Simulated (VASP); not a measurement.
# Si10WN16 (a cell with a defect) in VASP: notebook, part 2 of 3

VASP 6.6.1. Earlier steps stand in the parts before.

**4. Single point, PBE**

INCAR reads:

```
SYSTEM = Si10WN16
ALGO = Normal
EDIFF = 1E-6
ENCUT = 520
GGA = PE
GGA_COMPAT = .FALSE.
ISIF = 2
ISMEAR = 0
LASPH = .TRUE.
LCHARG = .FALSE.
LREAL = .FALSE.
LWAVE = .FALSE.
NBANDS = 86
NELM = 120
PREC = Accurate
SIGMA = 0.01
```

KPOINTS reads:

```
Automatic mesh
0
Gamma
  1 1 1
  0.25 0.25 0.25
```

POSCAR reads:

```
Si10WN16
1.0
    7.6633883300      0.0000000000      0.0000000000
   -3.8316941700      6.6366889800      0.0000000000
    0.0000000000      0.0000000000      5.8522780000
Si W N
10 1 16
Direct
    0.2568402794      0.8383584464      0.3795703513
    0.8502013702      0.6080666470      0.1268732054
    0.1493789716      0.4093605986      0.3754431302
    0.5884145741      0.7483458362      0.3736770728
    0.7574382114      0.1634867031      0.1262184616
    0.2561462028      0.8378179807      0.8699118411
    0.8518306803      0.6080831104      0.6258893124
    0.1493131385      0.4091286753      0.8738046481
    0.5883596457      0.7487998863      0.8756194235
    0.6365115348      0.1004566038      0.6252674421
    0.3944841397      0.2514303760      0.1267852928
    0.3326656538      0.6613905010      0.3687801995
    0.6851464784      0.3478396285      0.1318487965
    0.9934601870      0.7066262795      0.3769372110
    0.3182181990      0.9721686592      0.1246496709
    0.6622595916      0.6772033239      0.1247414414
    0.2921868568      0.2952545799      0.3805400629
    0.0112364506      0.3406506669      0.1246319056
    0.6882188135      0.0104766905      0.3715904500
    0.3324175710      0.6612359394      0.8776188860
    0.8029370162      0.3566708375      0.6260884142
    0.9924236387      0.7053633112      0.8759117084
    0.3676373685      0.9847012274      0.6249251377
    0.6652452868      0.6759844993      0.6251055728
    0.2911949539      0.2941589635      0.8733823823
    0.0002974597      0.3610723992      0.6248016667
    0.6873188367      0.0111892523      0.8795284225
```

Command:

```sh
$ cat potpaw_PBE.64/Si/POTCAR potpaw_PBE.64/W_sv/POTCAR potpaw_PBE.64/N/POTCAR > POTCAR
$ mpirun -np 1 vasp_std > vasp.out
```

It took 8.8 min on 1 thread of Intel Xeon 8481C, shared host; peak memory 0.49 GiB.

Results (log left out):

| Quantity | Value |
| --- | --- |
| Free energy | -222.0907 eV |
| Pressure | 3.2 GPa |
| Largest force | 0.286 eV/Å |
| Band gap on the k mesh | 3.16 eV |

Forces on the atoms (eV/Å):
```
Si  -0.023 -0.064 -0.010
Si   0.033 -0.047 -0.031
Si   0.014  0.011  0.028
Si  -0.028 -0.099  0.043
Si   0.110  0.045 -0.030
Si  -0.047 -0.027  0.051
Si   0.077 -0.050  0.024
Si   0.031 -0.006 -0.003
Si  -0.007 -0.092  0.033
Si  -0.024  0.007 -0.003
W    0.028 -0.019  0.019
N   -0.015  0.044  0.070
N    0.107  0.194 -0.157
N    0.024  0.013  0.010
N    0.006 -0.227  0.042
N   -0.026  0.024  0.004
N   -0.123  0.020  0.191
N   -0.050 -0.107  0.026
N   -0.040  0.088 -0.027
N    0.019  0.022  0.015
N   -0.018  0.044  0.017
N    0.077  0.053 -0.090
N   -0.008 -0.013 -0.019
N   -0.052  0.026 -0.015
N   -0.051  0.083 -0.269
N   -0.028  0.051  0.002
N    0.014  0.026  0.077
```

Stress tensor (GPa, compression positive):
```
 4.19 -1.11  0.05
-1.11  4.27 -0.06
 0.05 -0.06  1.12
```

Levels at points of the mesh, in eV from the valence-band top:
```
           k point  band 64  band 65  band 66  band 67  band 68  band 69  band 70  band 71
(0.25, 0.25, 0.25)    -0.54    -0.40    -0.19    -0.14     3.17     3.58     4.18     4.58
```

Caveat: spin-orbit coupling is left out, which moves the levels of the heavy elements.

**5. Single point, PBE**

INCAR reads:

```
SYSTEM = Si10WN16
PREC = Accurate
ENCUT = 520
EDIFF = 1E-6
ISMEAR = 0
SIGMA = 0.01
LREAL = .FALSE.
LASPH = .TRUE.
NELM = 120
ALGO = Normal
ISIF = 2
LWAVE = .FALSE.
LCHARG = .FALSE.
GGA = PE
NELECT = 136.0
NBANDS = 86
GGA_COMPAT = .FALSE.
```

KPOINTS is that of step 4.

POSCAR reads:

```
Si10WN16
1.0
    7.6633883300      0.0000000000      0.0000000000
   -3.8316941700      6.6366889800      0.0000000000
    0.0000000000      0.0000000000      5.8522780000
Si W N
10 1 16
Direct
    0.2299094914      0.8219446704      0.3903131326
    0.8344144674      0.6030707209      0.1254133816
    0.1695676670      0.4062364294      0.3761453689
    0.5911933748      0.7667935525      0.3753076467
    0.7714601271      0.1725578223      0.1246123579
    0.2302054864      0.8220917824      0.8583549965
    0.8178754561      0.5848983869      0.6259860787
    0.1692403058      0.4065320970      0.8707365571
    0.5908415486      0.7663822162      0.8719665540
    0.7574977097      0.1798449461      0.6255287289
    0.4010259745      0.2308597207      0.1251689168
    0.3327920733      0.6629263204      0.3700350775
    0.6881487959      0.3438295428      0.1290515373
    0.9680153002      0.6769484674      0.3761229405
    0.2922484237      0.9464636468      0.1245186146
    0.6675680614      0.6970423342      0.1236810302
    0.3178994178      0.3019010793      0.3718010984
    0.0274030578      0.3355305727      0.1234732499
    0.7018206307      0.0284331275      0.3727800463
    0.3326060048      0.6630283357      0.8759994651
    0.6766570065      0.3401086224      0.6307240073
    0.9684748635      0.6784941458      0.8751505782
    0.3023841332      0.9575209152      0.6243367405
    0.6715745340      0.7047777979      0.6236325074
    0.3174468595      0.3024736053      0.8787399494
    0.0264767165      0.3255112596      0.6233196256
    0.7012852884      0.0278344014      0.8763825578
```

Command:

```sh
$ cat potpaw_PBE.64/Si/POTCAR potpaw_PBE.64/W_sv/POTCAR potpaw_PBE.64/N/POTCAR > POTCAR
$ mpirun -np 1 vasp_std > vasp.out
```

It took 5.3 min on 1 thread of Intel Xeon (Emerald Rapids), shared host; peak memory 0.49 GiB.

Results (log left out):

```yaml
Free_energy: -208.3041 eV
Largest_force: 0.327 eV/Å
```

Forces on the atoms (eV/Å):
```
Si  -0.007 -0.089 -0.040
Si   0.018 -0.051  0.004
Si   0.000  0.032  0.027
Si   0.010 -0.085  0.007
Si   0.104  0.030  0.009
Si  -0.059 -0.030  0.087
Si  -0.004 -0.021 -0.031
Si   0.023  0.007 -0.011
Si   0.036 -0.097  0.022
Si   0.063  0.072 -0.075
W    0.099 -0.038 -0.134
N   -0.057  0.026  0.065
N    0.062  0.230 -0.069
N    0.073  0.069 -0.017
N   -0.051 -0.260  0.003
N   -0.028  0.030  0.047
N   -0.156  0.092  0.273
N   -0.070 -0.115  0.023
N   -0.025  0.068  0.025
N   -0.035  0.010 -0.003
N    0.017 -0.020 -0.057
N    0.076  0.012 -0.033
N    0.044  0.037 -0.023
N   -0.033 -0.003  0.041
N   -0.029  0.052 -0.206
N   -0.071 -0.062  0.029
N   -0.001  0.104  0.037
```

Levels at points of the mesh, in eV from the Fermi level:
```
           k point  band 64  band 65  band 66  band 67  band 68  band 69  band 70  band 71  band 72  band 73
(0.25, 0.25, 0.25)    -1.22    -1.15    -0.45    -0.36    -0.17     2.58     2.82     3.90     4.07     4.39
```

Caveat: the cell carries a net charge on a neutralising background, which shifts energy and pressure; the cell is charged against a uniform background, so pressure and absolute levels hang on convention; spin-orbit coupling is left out, which moves the levels of the heavy elements.

**6. Single point, PBE**

INCAR reads:

```
SYSTEM = Si10WN16
PREC = Accurate ; ENCUT = 520
EDIFF = 1E-6 ; ISMEAR = -1
SIGMA = 0.01 ; LREAL = .False.
LASPH = .True. ; NELM = 120
ALGO = Normal ; ISIF = 2
LWAVE = .False. ; LCHARG = .False.
GGA = PE ; NBANDS = 86
NELECT = 136.0 ; GGA_COMPAT = .False.
```

KPOINTS reads:

```
regular mesh
0
Gamma
  1 1 1
  0 0 0
```

POSCAR: that of step 5 with these lines changed.

```diff
@@ -2,5 +2,5 @@
 1.0
-    7.6633883300      0.0000000000      0.0000000000
-   -3.8316941700      6.6366889800      0.0000000000
-    0.0000000000      0.0000000000      5.8522780000
+    7.6633883346      0.0000000000      0.0000000000
+   -3.8316941673      6.6366889768      0.0000000000
+    0.0000000000      0.0000000000      5.8522779955
 Si W N
```

Potentials or basis: VASP PAW PBE potentials, release 64 (Si, W_sv, N).

Command:

```sh
$ cat potpaw_PBE.64/Si/POTCAR potpaw_PBE.64/W_sv/POTCAR potpaw_PBE.64/N/POTCAR > POTCAR
$ mpirun -np 1 vasp_gam > vasp.out
```

OUTCAR:

```text
SYSTEM = Si10WN16
   PREC = Accurate
   ENCUT = 520
   EDIFF = 1E-6
   ISMEAR = -1
   LREAL = .False.
   LASPH = .True.
   NELM = 120
   ISIF = 2
   GGA = PE
   NELECT = 136.0

 ion  position               nearest neighbor table
   1  0.230  0.822  0.390-  23 1.64  14 1.74  12 1.76  15 1.76   6 2.74   3 2.98   4 3.00   2 3.05
                             7 3.07   6 3.11  11 3.14
   2  0.834  0.603  0.125-  22 1.71  14 1.72  13 1.73  16 1.75   7 2.93   7 2.93   1 3.05   6 3.06
                             4 3.09   5 3.09   9 3.10  11 3.11
   3  0.170  0.406  0.376-  17 1.69  12 1.72  26 1.73  18 1.75   8 2.89   8 2.96   1 2.98   4 3.02
                             5 3.04  11 3.08  10 3.10
   4  0.591  0.767  0.375-  12 1.73  24 1.73  19 1.74  16 1.76   9 2.91   9 2.95   1 3.00   3 3.02
                             5 3.07   2 3.09   7 3.09  10 3.12
   5  0.771  0.173  0.125-  18 1.72  13 1.72  19 1.74  27 1.74  10 2.92  10 2.94   3 3.04   8 3.04
                             4 3.07   9 3.08   2 3.09  11 3.09
   6  0.230  0.822  0.858-  23 1.64  22 1.74  20 1.75  15 1.76   1 2.74   8 2.98   9 3.00   2 3.06
                             7 3.07   1 3.11  11 3.14
   7  0.818  0.585  0.626-  21 1.63  24 1.77  22 1.77  14 1.77  10 2.90   2 2.93   2 2.93   6 3.07
                             1 3.07   9 3.07   4 3.09
   8  0.169  0.407  0.871-  25 1.68  20 1.72  26 1.73  18 1.75   3 2.89   3 2.96   6 2.98   9 3.02
                             5 3.04  10 3.09  11 3.09
   9  0.591  0.766  0.872-  20 1.73  24 1.73  27 1.74  16 1.76   4 2.91   4 2.95   6 3.00   8 3.02
                             7 3.07   5 3.08   2 3.10  10 3.12
  10  0.757  0.180  0.626-  21 1.63  26 1.79  27 1.79  19 1.79   7 2.90   5 2.92   5 2.94   8 3.09
                             3 3.10   9 3.12   4 3.12
  11  0.401  0.231  0.125-  17 1.77  25 1.77  15 1.90  13 1.92   3 3.08   5 3.09   8 3.09   2 3.11
                             1 3.14   6 3.14
  12  0.333  0.663  0.370-   3 1.72   4 1.73   1 1.76
  13  0.688  0.344  0.129-   5 1.72   2 1.73  11 1.92
  14  0.968  0.677  0.376-   2 1.72   1 1.74   7 1.77
  15  0.292  0.946  0.125-   1 1.76   6 1.76  11 1.90
  16  0.668  0.697  0.124-   2 1.75   4 1.76   9 1.76
  17  0.318  0.302  0.372-   3 1.69  11 1.77
  18  0.027  0.336  0.123-   5 1.72   8 1.75   3 1.75
  19  0.702  0.028  0.373-   5 1.74   4 1.74  10 1.79
  20  0.333  0.663  0.876-   8 1.72   9 1.73   6 1.75
  21  0.677  0.340  0.631-  10 1.63   7 1.63
  22  0.968  0.678  0.875-   2 1.71   6 1.74   7 1.77
  23  0.302  0.958  0.624-   6 1.64   1 1.64
  24  0.672  0.705  0.624-   9 1.73   4 1.73   7 1.77
  25  0.317  0.302  0.879-   8 1.68  11 1.77
  26  0.026  0.326  0.623-   3 1.73   8 1.73  10 1.79
  27  0.701  0.028  0.876-   5 1.74   9 1.74  10 1.79

  LATTYP: Found a hexagonal cell.
 ALAT       =     7.6633883346
 C/A-ratio  =     0.7636671587

  Lattice vectors:

 A1 = (   7.6633883346,   0.0000000000,   0.0000000000)
 A2 = (  -3.8316941673,   6.6366889768,   0.0000000000)
 A3 = (   0.0000000000,   0.0000000000,   5.8522779955)

Analysis of symmetry for initial positions (statically):
=====================================================================
 Subroutine PRICEL returns:
 Original cell was already a primitive cell.

 Routine SETGRP: Setting up the symmetry group for a
 hexagonal supercell.

 Subroutine GETGRP returns: Found  1 space group operations
 (whereof  1 operations were pure point group operations)
 out of a pool of 24 trial point group operations.

The static configuration has the point symmetry C_1 .

Analysis of symmetry for dynamics (positions and initial velocities):
=====================================================================
 Subroutine PRICEL returns:
[... 119 lines left out ...]
   total plane-waves  NPLWV = 172800
   dimension x,y,z NGX =    60 NGY =   60 NGZ =   48
   dimension x,y,z NGXF=   120 NGYF=  120 NGZF=   96
   ions per type =              10   1  16
   NGX,Y,Z   is equivalent  to a cutoff of  13.02, 13.02, 13.64 a.u.
   NGXF,Y,Z  is equivalent  to a cutoff of  26.03, 26.03, 27.27 a.u.
 SYSTEM =  Si10WN16
   PREC   = accura    normal or accurate (medium, high low for compatibility)
   ISTART =      0    job   : 0-new  1-cont  2-samecut
   ICHARG =      2    charge: 1-file 2-atom 10-const
   ISPIN  =      1    spin polarized calculation?
   LNONCOLLINEAR =      F non collinear calculations
   LSORBIT =      F    spin-orbit coupling
   LASPH  =      T    aspherical Exc in radial PAW
   ENCUT  =  520.0 eV  38.22 Ry    6.18 a.u.  14.25 14.25 10.88*2*pi/ulx,y,z
   NELM   =    120;   NELMIN=  2; NELMDL= -5     # of ELM steps
   EDIFF  = 0.1E-05   stopping-criterion for ELM
   LREAL  =      F    real-space projection
   EDIFFG = 0.1E-04   stopping-criterion for IOM
   NSW    =      0    number of steps for IOM
   IBRION =     -1    ionic relax: 0-MD 1-quasi-New 2-CG
   NFREE  =      0    steps in history (QN), initial steepest desc. (CG)
   ISIF   =      2    stress and relaxation
   ISYM   =      2    0-nonsym 1-usesym 2-fastsym
   POTIM  = 0.5000    time-step for ionic-motion
   TEBEG  =    0.0;   TEEND  =   0.0 temperature during run
   PSTRESS=    0.0 pullay stress
   NELECT =     136.0000    total number of electrons
   NUPDOWN=      -1.0000    fix difference up-down
   EMIN   =  10.00;   EMAX   =-10.00  energy-range for DOS
   EFERMI =   0.00;   METHOD = LEGACY
   ISMEAR =    -1;   SIGMA  =   0.01  broadening in eV -4-tet -1-fermi 0-gaus
   EFERMI_NEDOS =   21; number of points for ismear=-14 and -15
   IALGO  =     38    algorithm
   IMIX   =      4    mixing-type and parameters
     AMIX     =   0.40;   BMIX     =  1.00
     AMIX_MAG =   1.60;   BMIX_MAG =  1.00
  volume/ion in A,a.u.               =      11.02        74.39
  Fermi-wavevector in a.u.,A,eV,Ry     =   1.260923  2.382800 21.632283  1.589928
  Thomas-Fermi vector in A             =   2.394409
   LORBIT       =      0    0 simple, 1 ext, 2 COOP (PROOUT), +10 PAW based schemes
   GGA     = PE    functional components
   LHFCALC =     F    Hartree Fock is set to
   AEXX    =    0.0000 exact exchange contribution
   IVDW    =     0    specifies the selected vdW correction
   LEPSILON=     F    determine dielectric tensor
   LRPA    =     F    only Hartree local field effects (RPA)
 non-spin polarized calculation
  energy-cutoff  :      520.00
  volume of cell :      297.64
 maximum number of plane-waves:      3980
 NGX is ok and might be reduce to    60
   NGX = 29   NGY = 29   NGZ = 21

 number of electron     135.9999998 magnetization

 Free energy of the ion-electron system (eV)
  ---------------------------------------------------
  ext. energy  EPLUGINS =         0.00000000
  ---------------------------------------------------
  free energy    TOTEN  =      -204.59721482 eV

  energy without entropy =     -204.59721482  energy(sigma->0) =     -204.59721482

 E-fermi :   6.9589     XC(G=0): -10.7070

 val. band max:        6.6241628001   @ k =   0.0000   0.0000   0.0000
 cond. band min:       8.8758268761   @ k =   0.0000   0.0000   0.0000
 fundamental gap:      2.2516640760
 Fermi energy:         6.9589082154

 k-point     1 :       0.0000    0.0000    0.0000
  band No.  band energies     occupation
      1     -67.9400      2.00000
      2     -32.4711      2.00000
      3     -32.3889      2.00000
      4     -32.3579      2.00000
      5     -12.0411      2.00000
      6     -10.7399      2.00000
[... 72 lines left out ...]
     79      11.4841      0.00000
     80      11.9046      0.00000
 [bands above 80 left out]

------------------------ aborting loop because EDIFF is reached ----------------------------------------

  FORCE on cell =-STRESS in cart. coord.  units (eV):
  Direction    XX          YY          ZZ          XY          YZ          ZX
  --------------------------------------------------------------------------------------
  -------------------------------------------------------------------------------------
  Total       38.0493672     28.7333230     44.0060958     -0.5227451     -0.0260648     -0.0717225
  in kB      204.8145354    154.6675446    236.8787900     -2.8138652     -0.1403030     -0.3860722
  external PRESSURE =     198.7869567 kB  Pullay stress =       0.0000000 kB

 VOLUME and BASIS-vectors are now :
 -----------------------------------------------------------------------------
  energy-cutoff  :      520.00
  volume of cell :      297.64
      direct lattice vectors                 reciprocal lattice vectors
     7.663388335  0.000000000  0.000000000     0.130490581  0.075338772  0.000000000
    -3.831694167  6.636688977  0.000000000     0.000000000  0.150677545  0.000000000
     0.000000000  0.000000000  5.852277995     0.000000000  0.000000000  0.170873633

 POSITION                                       TOTAL-FORCE (eV/Angst)
 -----------------------------------------------------------------------------------
     -1.38755      5.45499      2.28422        -0.105908      0.188899      0.196558
      4.08366      4.00239      0.73395         0.278446      0.113940      0.010884
     -0.25711      2.69606      2.20131        -0.679473     -0.066758      0.088298
      1.59243      5.08897      2.19640         0.395859     -0.069504      0.041198
      5.25081      1.14521      0.72927         0.160410     -0.025419      0.021171
     -1.38585      5.45597      5.02333        -0.167723      0.246871     -0.145498
[... 19 lines left out ...]
     -1.04436      2.16032      3.64784         0.206171      0.157398      0.024574
      5.26757      0.18473      5.12883         0.034506      0.462434      0.134441
 -----------------------------------------------------------------------------------
    total drift:                                0.001092      0.000412     -0.000179

  FREE ENERGIE OF THE ION-ELECTRON SYSTEM (eV)
  ---------------------------------------------------
  free  energy   TOTEN  =      -204.5972148226 eV

  energy  without entropy=     -204.5972148226  energy(sigma->0) =     -204.59721482
```

Wall time 87 s (1 thread of Intel Xeon 8481C, shared host); peak memory 0.42 GiB.

Results:

```
Free energy   : -204.5972 eV
Largest force : 0.950 eV/Å
```

Forces on the atoms (eV/Å):
```
Si  -0.106  0.189  0.197
Si   0.278  0.114  0.011
Si  -0.679 -0.067  0.088
Si   0.396 -0.070  0.041
Si   0.160 -0.025  0.021
Si  -0.168  0.247 -0.145
Si   0.137  0.122 -0.022
Si  -0.650 -0.098 -0.072
Si   0.420 -0.071 -0.007
Si   0.144 -0.040 -0.069
W   -0.273  0.566 -0.145
N   -0.080 -0.072 -0.051
N    0.135 -0.281 -0.083
N   -0.344 -0.082 -0.096
N    0.037 -0.395  0.006
N   -0.399  0.283  0.051
N    0.512 -0.449  0.096
N    0.250  0.265  0.001
N    0.011  0.445 -0.068
N   -0.050 -0.083  0.121
N    0.087 -0.032 -0.063
N   -0.337 -0.113  0.031
N    0.130 -0.940 -0.025
N   -0.465  0.462  0.036
N    0.613 -0.494 -0.012
N    0.206  0.157  0.025
N    0.035  0.462  0.134
```

Caveat: the k points lie up to 1.07 Å⁻¹ apart, too coarse for converged energies, forces and pressures; the cell carries a net charge on a neutralising background, which shifts energy and pressure; the cell is charged against a uniform background, so pressure and absolute levels hang on convention; spin-orbit coupling is left out, which moves the levels of the heavy elements.

[end of part 2 of 3]
